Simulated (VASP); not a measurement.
# HfHgO3 (Pm-3m) in VASP: single point with PBEsol

Aim: the single point of HfHgO3 with PBEsol.

Program: VASP 6.6.1. These are calculated values, not measurements. Logs are shortened: lines on timing, memory, paths and dates and some standing lists are left out, and cuts for length are marked.

## 1. The cell of the first run

Symmetry: Pm-3m, No. 221, cubic system. Conventional cell: a = 4.123 Å, b = 4.123 Å, c = 4.123 Å, α = 90.00°, β = 90.00°, γ = 90.00°. Hf (site symmetry m-3m) has 6 O at 2.06 Å within 2.7 Å. Hg (site symmetry m-3m) has 12 O at 2.92 Å and 8 Hf at 3.57 Å within 3.8 Å. O (site symmetry 4/mmm) has 2 Hf at 2.06 Å within 2.7 Å.

## 2. Single point, PBEsol

Contents of INCAR:

```
ALGO     = Normal         # electronic algorithm
EDIFF    = 1E-6           # SCF threshold, eV
ENCUT    = 600            # plane-wave cutoff, eV
GGA      = PS             # functional
GGA_COMPAT= False        
ISIF     = 2              # what is computed and relaxed
ISMEAR   = -1             # smearing method
LASPH    = True           # aspherical terms in the spheres
LCHARG   = False          # write CHGCAR
LREAL    = False          # projectors in reciprocal space
LWAVE    = False          # write WAVECAR
NBANDS   = 28             # bands
NELM     = 120            # most SCF steps
PREC     = Accurate       # precision mode
SIGMA    = 0.1            # smearing width, eV
```

Contents of KPOINTS:

```
k-points
0
Gamma
  6 6 6
```

Contents of POSCAR:

```
HfHgO3
1.0
    4.1227390000      0.0000000000      0.0000000000
    0.0000000000      4.1227390000      0.0000000000
    0.0000000000      0.0000000000      4.1227390000
Hf Hg O
1 1 3
Direct
    0.5000000000      0.5000000000      0.5000000000
    0.0000000000      0.0000000000      0.0000000000
    0.5000000000      0.5000000000      0.0000000000
    0.5000000000      0.0000000000      0.5000000000
    0.0000000000      0.5000000000      0.5000000000
```

Potentials or basis: VASP PAW PBE potentials, release 64 (Hf_pv, Hg, O).

On the command line:

```bash
$ cat potpaw_PBE.64/Hf_pv/POTCAR potpaw_PBE.64/Hg/POTCAR potpaw_PBE.64/O/POTCAR > POTCAR
$ mpirun -np 1 vasp_std > vasp.out
```

OUTCAR:

```text
EDIFF = 1E-6
   ENCUT = 600
   GGA = PS
   ISIF = 2
   ISMEAR = -1
   LASPH = True
   LREAL = False
   NELM = 120
   PREC = Accurate

 ion  position               nearest neighbor table
   1  0.500  0.500  0.500-   3 2.06   4 2.06   5 2.06   3 2.06   4 2.06   5 2.06   2 3.57   2 3.57
                             2 3.57   2 3.57   2 3.57   2 3.57   2 3.57   2 3.57
   2  0.000  0.000  0.000-   3 2.92   4 2.92   5 2.92   4 2.92   5 2.92   3 2.92   5 2.92   5 2.92
                             3 2.92   4 2.92   4 2.92   3 2.92   1 3.57   1 3.57   1 3.57   1 3.57
   3  0.500  0.500  0.000-   1 2.06   1 2.06   2 2.92   2 2.92   2 2.92   2 2.92
   4  0.500  0.000  0.500-   1 2.06   1 2.06   2 2.92   2 2.92   2 2.92   2 2.92
   5  0.000  0.500  0.500-   1 2.06   1 2.06   2 2.92   2 2.92   2 2.92   2 2.92

  LATTYP: Found a simple cubic cell.
 ALAT       =     4.1227390000

  Lattice vectors:

 A1 = (   4.1227390000,   0.0000000000,   0.0000000000)
 A2 = (   0.0000000000,   4.1227390000,   0.0000000000)
 A3 = (   0.0000000000,   0.0000000000,   4.1227390000)

Analysis of symmetry for initial positions (statically):
=====================================================================
 Subroutine PRICEL returns:
 Original cell was already a primitive cell.

 Routine SETGRP: Setting up the symmetry group for a
 simple cubic supercell.

 Subroutine GETGRP returns: Found 48 space group operations
 (whereof 48 operations were pure point group operations)
 out of a pool of 48 trial point group operations.

The static configuration has the point symmetry O_h .

Analysis of symmetry for dynamics (positions and initial velocities):
=====================================================================
 Subroutine PRICEL returns:
 Original cell was already a primitive cell.

 Routine SETGRP: Setting up the symmetry group for a
 simple cubic supercell.

 Subroutine GETGRP returns: Found 48 space group operations
 (whereof 48 operations were pure point group operations)
 out of a pool of 48 trial point group operations.

The dynamic configuration has the point symmetry O_h .

 Subroutine INISYM returns: Found 48 space group operations
 (whereof 48 operations are pure point group operations),
 and found     1 'primitive' translations

----------------------------------------------------------------------------------------

                                     Primitive cell

  volume of cell :      70.0741

  direct lattice vectors                    reciprocal lattice vectors
     4.122739000  0.000000000  0.000000000     0.242557193  0.000000000  0.000000000
     0.000000000  4.122739000  0.000000000     0.000000000  0.242557193  0.000000000
     0.000000000  0.000000000  4.122739000     0.000000000  0.000000000  0.242557193

  length of vectors
     4.122739000  4.122739000  4.122739000     0.242557193  0.242557193  0.242557193

  position of ions in fractional coordinates (direct lattice)
     0.500000000  0.500000000  0.500000000
     0.000000000  0.000000000  0.000000000
     0.500000000  0.500000000  0.000000000
     0.500000000  0.000000000  0.500000000
     0.000000000  0.500000000  0.500000000

  ion indices of the primitive-cell ions
   primitive index   ion index
                 1           1
                 2           2
                 3           3
                 4           4
                 5           5

----------------------------------------------------------------------------------------

 KPOINTS: k-points

Automatic generation of k-mesh.
 Grid dimensions read from file:
 generate k-points for:    6    6    6

 Generating k-lattice:

  Cartesian coordinates                     Fractional coordinates (reciprocal lattice)
     0.040426199  0.000000000  0.000000000     0.166666667  0.000000000  0.000000000
     0.000000000  0.040426199  0.000000000     0.000000000  0.166666667  0.000000000
     0.000000000  0.000000000  0.040426199     0.000000000  0.000000000  0.166666667

  Length of vectors
     0.040426199  0.040426199  0.040426199

  Shift w.r.t. Gamma in fractional coordinates (k-lattice)
     0.000000000  0.000000000  0.000000000

 Subroutine IBZKPT returns following result:
 ===========================================

 Found     20 irreducible k-points:

 Following reciprocal coordinates:
            Coordinates               Weight
  0.000000  0.000000  0.000000      1.000000
  0.166667  0.000000  0.000000      6.000000
  0.333333  0.000000  0.000000      6.000000
  0.500000  0.000000  0.000000      3.000000
  0.166667  0.166667  0.000000     12.000000
  0.333333  0.166667  0.000000     24.000000
[... 12 lines left out ...]
  0.500000  0.500000  0.333333      6.000000
  0.500000  0.500000  0.500000      1.000000
   k-points           NKPTS =     20   k-points in BZ     NKDIM =     20   number of bands    NBANDS=     28
   number of dos      NEDOS =    301   number of ions     NIONS =      5
   total plane-waves  NPLWV =  46656
   dimension x,y,z NGX =    36 NGY =   36 NGZ =   36
   dimension x,y,z NGXF=    72 NGYF=   72 NGZF=   72
   ions per type =               1   1   3
   NGX,Y,Z   is equivalent  to a cutoff of  14.52, 14.52, 14.52 a.u.
   NGXF,Y,Z  is equivalent  to a cutoff of  29.03, 29.03, 29.03 a.u.
 SYSTEM =  unknown system
   PREC   = accura    normal or accurate (medium, high low for compatibility)
   ISTART =      0    job   : 0-new  1-cont  2-samecut
   ICHARG =      2    charge: 1-file 2-atom 10-const
   ISPIN  =      1    spin polarized calculation?
   LNONCOLLINEAR =      F non collinear calculations
   LSORBIT =      F    spin-orbit coupling
   LASPH  =      T    aspherical Exc in radial PAW
   ENCUT  =  600.0 eV  44.10 Ry    6.64 a.u.   8.23  8.23  8.23*2*pi/ulx,y,z
   NELM   =    120;   NELMIN=  2; NELMDL= -5     # of ELM steps
   EDIFF  = 0.1E-05   stopping-criterion for ELM
   LREAL  =      F    real-space projection
   EDIFFG = 0.1E-04   stopping-criterion for IOM
   NSW    =      0    number of steps for IOM
   IBRION =     -1    ionic relax: 0-MD 1-quasi-New 2-CG
   NFREE  =      0    steps in history (QN), initial steepest desc. (CG)
   ISIF   =      2    stress and relaxation
   ISYM   =      2    0-nonsym 1-usesym 2-fastsym
   POTIM  = 0.5000    time-step for ionic-motion
   TEBEG  =    0.0;   TEEND  =   0.0 temperature during run
   PSTRESS=    0.0 pullay stress
   NELECT =      40.0000    total number of electrons
   NUPDOWN=      -1.0000    fix difference up-down
   EMIN   =  10.00;   EMAX   =-10.00  energy-range for DOS
   EFERMI =   0.00;   METHOD = LEGACY
   ISMEAR =    -1;   SIGMA  =   0.10  broadening in eV -4-tet -1-fermi 0-gaus
   EFERMI_NEDOS =   21; number of points for ismear=-14 and -15
   IALGO  =     38    algorithm
   IMIX   =      4    mixing-type and parameters
     AMIX     =   0.40;   BMIX     =  1.00
     AMIX_MAG =   1.60;   BMIX_MAG =  1.00
  volume/ion in A,a.u.               =      14.01        94.58
  Fermi-wavevector in a.u.,A,eV,Ry     =   1.358029  2.566302 25.092439  1.844242
  Thomas-Fermi vector in A             =   2.484897
   LORBIT       =      0    0 simple, 1 ext, 2 COOP (PROOUT), +10 PAW based schemes
   GGA     = PS    functional components
   LHFCALC =     F    Hartree Fock is set to
   AEXX    =    0.0000 exact exchange contribution
   IVDW    =     0    specifies the selected vdW correction
   LEPSILON=     F    determine dielectric tensor
   LRPA    =     F    only Hartree local field effects (RPA)
 non-spin polarized calculation
  energy-cutoff  :      600.00
  volume of cell :       70.07
 maximum number of plane-waves:      2360
 NGX is ok and might be reduce to    36
   NGX = 17   NGY = 17   NGZ = 17

 number of electron      39.9999990 magnetization

 Free energy of the ion-electron system (eV)
  ---------------------------------------------------
  ext. energy  EPLUGINS =         0.00000000
  ---------------------------------------------------
  free energy    TOTEN  =       -36.56837692 eV

  energy without entropy =      -36.51535989  energy(sigma->0) =      -36.54186841

 E-fermi :   1.5526     XC(G=0): -11.1884

 val. band max:        1.5430606756   @ k =   0.5000   0.5000   0.0000
 cond. band min:       1.7493536518   @ k =   0.5000   0.3333   0.3333
 fundamental gap:      0.2062929762
 Fermi energy:         1.5526444743

 k-point     1 :       0.0000    0.0000    0.0000
  band No.  band energies     occupation
      1     -27.2012      2.00000
      2     -27.2012      2.00000
      3     -27.2012      2.00000
      4     -15.5321      2.00000
      5     -14.7729      2.00000
      6     -14.7729      2.00000
[... 20 lines left out ...]
     27      11.2425      0.00000
     28      11.2425      0.00000

 k-point     2 :       0.1667    0.0000    0.0000
  band No.  band energies     occupation
      1     -27.2395      2.00000
      2     -27.2001      2.00000
      3     -27.2001      2.00000
      4     -15.4241      2.00000
      5     -14.7659      2.00000
      6     -14.6306      2.00000
[... 20 lines left out ...]
     27      11.1661      0.00000
     28      11.1670      0.00000

 k-point     3 :       0.3333    0.0000    0.0000
  band No.  band energies     occupation
      1     -27.3143      2.00000
      2     -27.1979      2.00000
      3     -27.1979      2.00000
      4     -15.2777      2.00000
      5     -14.7520      2.00000
      6     -14.2383      2.00000
[... 20 lines left out ...]
     27      11.1431      0.00000
     28      11.1431      0.00000

 k-point     4 :       0.5000    0.0000    0.0000
  band No.  band energies     occupation
      1     -27.3509      2.00000
      2     -27.1968      2.00000
      3     -27.1968      2.00000
      4     -15.2285      2.00000
      5     -14.7450      2.00000
      6     -13.9944      2.00000
[... 20 lines left out ...]
     27      11.2640      0.00000
     28      11.2640      0.00000

 k-point     5 :       0.1667    0.1667    0.0000
  band No.  band energies     occupation
      1     -27.2387      2.00000
      2     -27.2378      2.00000
      3     -27.1990      2.00000
      4     -15.3061      2.00000
      5     -14.6789      2.00000
      6     -14.5796      2.00000
[... 20 lines left out ...]
     27      10.7133      0.00000
     28      10.9847      0.00000

 k-point     6 :       0.3333    0.1667    0.0000
  band No.  band energies     occupation
      1     -27.3129      2.00000
      2     -27.2359      2.00000
      3     -27.1967      2.00000
      4     -15.1574      2.00000
      5     -14.6317      2.00000
      6     -14.2254      2.00000
[... 339 lines left out ...]
      5     -14.1572      2.00000
      6     -14.1572      2.00000
[... 20 lines left out ...]
     27       9.5112      0.00000
     28      13.9020      0.00000

 k-point    18 :       0.5000    0.3333    0.3333
  band No.  band energies     occupation
      1     -27.3427      2.00000
      2     -27.3055      2.00000
      3     -27.3050      2.00000
      4     -14.2957      2.00000
      5     -14.1542      2.00000
      6     -13.9429      2.00000
[... 20 lines left out ...]
     27      10.1289      0.00000
     28      13.5420      0.00000

 k-point    19 :       0.5000    0.5000    0.3333
  band No.  band energies     occupation
      1     -27.3415      2.00000
      2     -27.3415      2.00000
      3     -27.3041      2.00000
      4     -14.2240      2.00000
      5     -13.9385      2.00000
      6     -13.9385      2.00000
[... 20 lines left out ...]
     27       9.9075      0.00000
     28      13.3302      0.00000

 k-point    20 :       0.5000    0.5000    0.5000
  band No.  band energies     occupation
      1     -27.3402      2.00000
      2     -27.3402      2.00000
      3     -27.3402      2.00000
      4     -13.9370      2.00000
      5     -13.9370      2.00000
      6     -13.9370      2.00000
[... 20 lines left out ...]
     27       9.9906      0.00000
     28      13.5266      0.00000

------------------------ aborting loop because EDIFF is reached ----------------------------------------

  FORCE on cell =-STRESS in cart. coord.  units (eV):
  Direction    XX          YY          ZZ          XY          YZ          ZX
  --------------------------------------------------------------------------------------
  -------------------------------------------------------------------------------------
  Total       -2.4771330     -2.4771330     -2.4771330     -0.0000000      0.0000000     -0.0000000
  in kB      -56.6372785    -56.6372785    -56.6372785     -0.0000000      0.0000000     -0.0000000
  external PRESSURE =     -56.6372785 kB  Pullay stress =       0.0000000 kB

 VOLUME and BASIS-vectors are now :
 -----------------------------------------------------------------------------
  energy-cutoff  :      600.00
  volume of cell :       70.07
      direct lattice vectors                 reciprocal lattice vectors
     4.122739000  0.000000000  0.000000000     0.242557193  0.000000000  0.000000000
     0.000000000  4.122739000  0.000000000     0.000000000  0.242557193  0.000000000
     0.000000000  0.000000000  4.122739000     0.000000000  0.000000000  0.242557193

 POSITION                                       TOTAL-FORCE (eV/Angst)
 -----------------------------------------------------------------------------------
      2.06137      2.06137      2.06137         0.000000      0.000000      0.000000
      0.00000      0.00000      0.00000         0.000000      0.000000      0.000000
      2.06137      2.06137      0.00000         0.000000      0.000000      0.000000
      2.06137      0.00000      2.06137         0.000000      0.000000      0.000000
      0.00000      2.06137      2.06137         0.000000      0.000000      0.000000
 -----------------------------------------------------------------------------------
    total drift:                                0.000000      0.000000      0.000000

  FREE ENERGIE OF THE ION-ELECTRON SYSTEM (eV)
  ---------------------------------------------------
  free  energy   TOTEN  =       -36.5683769213 eV

  energy  without entropy=      -36.5153598920  energy(sigma->0) =      -36.54186841
```

Run time: 58 s. Hardware: 1 thread of Intel Xeon 8481C, shared host; peak memory 0.23 GiB.

Results:

* Free energy: -36.5684 eV
* Pressure: -5.7 GPa
* Band gap on the k mesh: zero (bands 20 and 21 overlap by 0.55 eV)

Caveat: the cell stands under tension; the PAW data sets were made with another functional, which shifts forces and pressure a little; spin-orbit coupling is left out, which moves the levels of the heavy elements.

The gap in the log of VASP goes by the Fermi energy; the results here count the filled bands.